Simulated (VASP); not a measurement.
Here is a VASP 6.6.1 calculation.

Contents of INCAR:

```
SYSTEM = TiRh
  ALGO = Fast
  EDIFF = 1E-6
  ENCUT = 520
  GGA = PE
  ISIF = 2
  ISMEAR = 0
  LASPH = .True.
  LCHARG = .False.
  LREAL = .False.
  LWAVE = .False.
  NBANDS = 20
  NELM = 100
  PREC = Accurate
  SIGMA = 0.1
```

The input KPOINTS:

```
k-points
0
Gamma
  6 6 6
  0 0 0
```

Contents of POSCAR:

```
TiRh
1.0
    2.9464629116      0.0000000000      0.0000000000
    0.0000000000      2.9464629116      0.0000000000
    0.0000000000      0.0000000000      3.4531881714
Ti Rh
1 1
Direct
    0.5000000000      0.5000000000      0.5000000000
    0.0000000000      0.0000000000      0.0000000000
```

Potentials or basis: VASP PAW PBE potentials, release 64 (Ti_sv, Rh_pv).

Command:

```sh
$ cat potpaw_PBE.64/Ti_sv/POTCAR potpaw_PBE.64/Rh_pv/POTCAR > POTCAR
$ mpirun -np 1 vasp_std > vasp.out
```

Q: Predict the band gap on the k mesh.

A: None (metal or under the smearing width).

Q: What does it give for the pressure?

A: -0.1 GPa.

Stress tensor (GPa, compression positive):
```
-0.04  0.00  0.00
 0.00 -0.04  0.00
 0.00  0.00 -0.21
```

Time and hardware: the PBE single point behind this (2 atoms in its input) took 26 s of wall time on one MPI rank of Intel Xeon Platinum 8488C (Sapphire Rapids). The host was shared with other jobs.
